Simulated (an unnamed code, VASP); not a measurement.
**NbRu: VASP beside the unnamed code**

```
CELL_PARAMETERS angstrom
3.18400 0.00000 0.00000
0.00000 3.18400 0.00000
0.00000 0.00000 3.18400
ATOMIC_POSITIONS crystal
Nb 0.00000 0.00000 0.00000
Ru 0.50000 0.50000 0.50000
```

Alike in both runs: task single point; functional PBE; k mesh 10 × 10 × 10; occupations fermi-dirac, width 0.05 eV; no spin polarisation.

|  | VASP | unnamed code |
| --- | --- | --- |
| version | VASP 6.6.1 | unnamed code |
| potentials or method | VASP PAW PBE potentials, release 64 (Nb_sv, Ru_pv), cutoff 520 eV | all-electron LAPW, non-relativistic |

VASP gave:

| Item | Value |
| --- | --- |
| pressure (GPa) | -2.4 |

**Question.** Estimate the unnamed code's values.

**Answer.** Pressure (GPa): 1.7.

One of these differences is far larger than is usual between the two programs; its cause wasn't traced. The unnamed code ran all-electron here, so the differences hold the error of VASP's frozen core and of both bases.
